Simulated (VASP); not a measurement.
# A few sheets of MoS2 in VASP, part 3 of 3

Aim: model a few sheets of MoS2 by a slab and find how far its highest filled level lies below the vacuum.

VASP 6.6.1; PBE with D3(BJ), no spin polarisation; plane waves and PAW (S, Mo).

So far. Step 2 (Surface relaxation): The run ended after 3 ionic steps, 0.000 eV below its first step, once the forces on the free atoms met EDIFFG = -0.03. Step 3 (Vacuum level and density of states): The vacuum level lies 5.47 eV above the highest filled level at the upper face; both faces agree, as the slab has next to no dipole.

## (5) Tunnelling image, empty states within 1 eV

A partial density over this window, at constant height above the top atom, is the Tersoff-Hamann picture of a tunnelling image.

File INCAR:

```
SYSTEM = MoS2
PREC = Normal
ENCUT = 300
EDIFF = 1E-05
NELM = 120
ISMEAR = 0
SIGMA = 0.05
LREAL = .FALSE.
ALGO = Fast
GGA = PE
IVDW = 12
NBANDS = 34
LASPH = .TRUE.
LWAVE = .FALSE.
LCHARG = .FALSE.
ISTART = 1
LPARD = .TRUE.
NBMOD = -2
EINT = 1.381 2.401
LSEPB = .FALSE.
LSEPK = .FALSE.
```

File POSCAR:

```
MoS2
1.0
    3.1690000000      0.0000000000      0.0000000000
   -1.5845000000      2.7444345050      0.0000000000
    0.0000000000      0.0000000000     24.2922960000
S Mo
4 2
Direct
    0.3333333330      0.6666666670      0.6911650515
    0.3333333330      0.6666666670      0.5624627269
    0.6666666670      0.3333333330      0.4375372731
    0.6666666670      0.3333333330      0.3088349485
    0.6666666670      0.3333333330      0.6267709746
    0.3333333330      0.6666666670      0.3732290254
```

File KPOINTS:

```
Automatic mesh
0
Gamma
9 9 1
0 0 0
```

Potentials, in the order of the species: S and Mo (PBE family, release 64).

The run starts from files that an earlier step left in the folder.

On the command line:

```console
$ mpirun -np 2 vasp_std
```

The log of the run:

```text
[banner, memory and clock lines left out]
 POSCAR found type information on POSCAR S Mo
 POSCAR found :  2 types and       6 ions
 LDA part: xc-table for (Slater+PW92), standard interpolation
 found WAVECAR, reading the header
 POSCAR, INCAR and KPOINTS ok, starting setup
 FFT: planning ... GRIDC
 FFT: planning ... GRID_SOFT
 FFT: planning ... GRID
 reading WAVECAR
 the WAVECAR file was read successfully
Calculating partial charge density.
NDMOD =  -2
Energy range energy from INCAR:    1.381   2.401
No KPOINTS given: use all of them.

NBMOD is set to  -2
Selected energy range (EINT)    1.3810   2.4010
Selected all k-points to calculate charge density.
k-point no.    1; bands inside the range    0

k-point no.    2; bands inside the range    3
  19  20  21
k-point no.    3; bands inside the range    4
  19  20  21  22
k-point no.    4; bands inside the range    4
  19  20  21  22
k-point no.    5; bands inside the range    3
  19  20  21
k-point no.    6; bands inside the range    5
  19  20  21  22  23
k-point no.    7; bands inside the range    4
  19  20  21  22
k-point no.    8; bands inside the range    4
  19  20  21  22
k-point no.    9; bands inside the range    2
  19  20
k-point no.   10; bands inside the range    4
  19  20  21  22
k-point no.   11; bands inside the range    2
  19  20
k-point no.   12; bands inside the range    2
  19  20
Finished calculating partial charge density.
VASP will stop now.

[... 2 parts as in an earlier step ...]
```

The job ended after 1.8 s (2 MPI ranks of Intel Xeon Platinum 8259CL at 2.50GHz (Skylake/Cascade Lake), shared host; 1.9 s of CPU time).

OUTCAR, selected parts (step 5):

```text
   NELECT =      36.0000    total number of electrons

[... 8 parts as in an earlier step ...]

[... 2 further parts left out ...]
```

Local density of states in the window along a and b. Constant height, 2.5 Å above the top atom.

Ten even steps from '_' (7.61 × 1e-4 e/Å³) to '@' (8.60 × 1e-4 e/Å³), each cell a mean:
```
::::--==++****########%%%%%%%%%%%%%%####******++==--::::
::--==++**##%%%%%%%%%%@@@@@@@@@@%%%%%%%%####**++==--::::
--==++**##%%%%@@@@@@@@@@@@@@@@@@@@@@@@%%%%##**++==------
==++**##%%@@@@@@@@@@@@@@@@@@@@@@@@@@@@%%####++++==----==
++**##%%@@@@@@@@@@@@@@@@@@@@@@@@@@@@%%%%##**++==========
**##%%%%@@@@@@@@@@@@@@@@@@@@@@@@@@@@%%##**++==========++
**##%%@@@@@@@@@@@@@@@@@@@@@@@@@@@@%%##**++============++
**##%%@@@@@@@@@@@@@@@@@@@@@@@@@@%%##**++======----==++++
##%%@@@@@@@@@@@@@@@@@@@@@@@@@@%%####**====--------==++**
%%%%@@@@@@@@@@@@@@@@@@@@@@@@%%%%##**++----::::::--==++**
%%%%@@@@@@@@@@@@@@@@@@@@@@@@%%##**++--::::::::::--++**##
%%%%%%@@@@@@@@@@@@@@%%@@%%####**==--::........::==++**##
####%%@@@@@@@@@@@@%%%%%%##**++==--::..______..::--++**##
**##%%%%@@@@@@@@%%####**++++==--....________..::--==++**
**##%%%%%%@@%%####****++====--..__________....::--==++++
**######%%####****++====--::....__________..::::--====++
++************++++==------::..............::::--======++
++++++++++++========------::::::::::::::::------======++
========================------========--------==========
--::--------==============++++++++++++==============----
::::::::--======++++++++****####****++++++++++====----::
..::::--====++++******######%%######******++++====--::::
```
Columns: along a (fractional) from 0 to 0.964; rows upwards: along b (fractional) from 0 to 0.964.

Partial charge density in the ca plane at fractional y = 0.333, with atoms of S and Mo within 0.2 Å of it. It is the smooth field of the valence electrons, not physical close to the nuclei.

Ten steps, logarithmic in the rise over the least value, from '0' (-0.02 Å⁻³) to '9' (0.82 Å⁻³), each cell a mean:
```
22222222222222223345553455445554333333457885
22222222222222223355554333345554333223578998
22222222222222223343044233342244332223589999
22222222222222223355554344345554333333578997
22222222222222223345553565445554333334446885
22222222222222223334434677544433333444435654
22222222222222222333334687543333333455433443
22222222222222223334444677544433333444445664
```
Columns run along c (16.0 Å, from fractional 0.01 to 0.67 of the cell), rows up along a (3.2 Å). Atoms in or near the plane, at fractional coordinates: S at (0.44, 0.67), S at (0.31, 0.67), Mo at (0.63, 0.67).

Shared out to the nearest atoms, the partial charge density (by size) has 66 % on Mo; its largest share on one atom is 33 % (Mo6), and it takes 4 of the 6 atoms to pass 80 %.

Between its 5th and 95th percentile the partial density varies by a factor of 1.1, which sets the contrast of the image.

## (6) Putting the energies together

This step: slab, PBE + D3(BJ); plane waves and PAW (VASP 6.6.1).

Derived from the runs above.

Numbers from this step:

| Quantity | Value |
| --- | --- |
| ionisation potential at the upper face | 5.473 eV |

## (7) Outcome

* ionisation potential of the clean slab: 5.47 eV

**Reading.** The ionisation potential is 5.47 eV at both faces. The atoms hardly moved within the symmetry of the start. Semilocal band edges put the ionisation potential too low and the gap too small. The cell in the plane was kept as given and was not relaxed here. The slab has a gap, so the level below the vacuum is counted from the highest filled level.

[Lines on the potential files, build, host, timing and source positions are cut from VASP's logs without a mark.]

[Logs are printed without paths, hosts, clocks, repeated set-up lines and the standing remarks that a program may print on its own settings, such as how far it seeks lower states.]

[Hosts, paths, dates, database ids (printed as entryN), source tags and the programs' standing remarks are cut or masked in the printed files.]

[Runs that stopped without an error message from VASP are left out.]

[In band tables of VASP the shares of atoms and orbitals are scaled to a sum of 1 inside the atoms' spheres.]
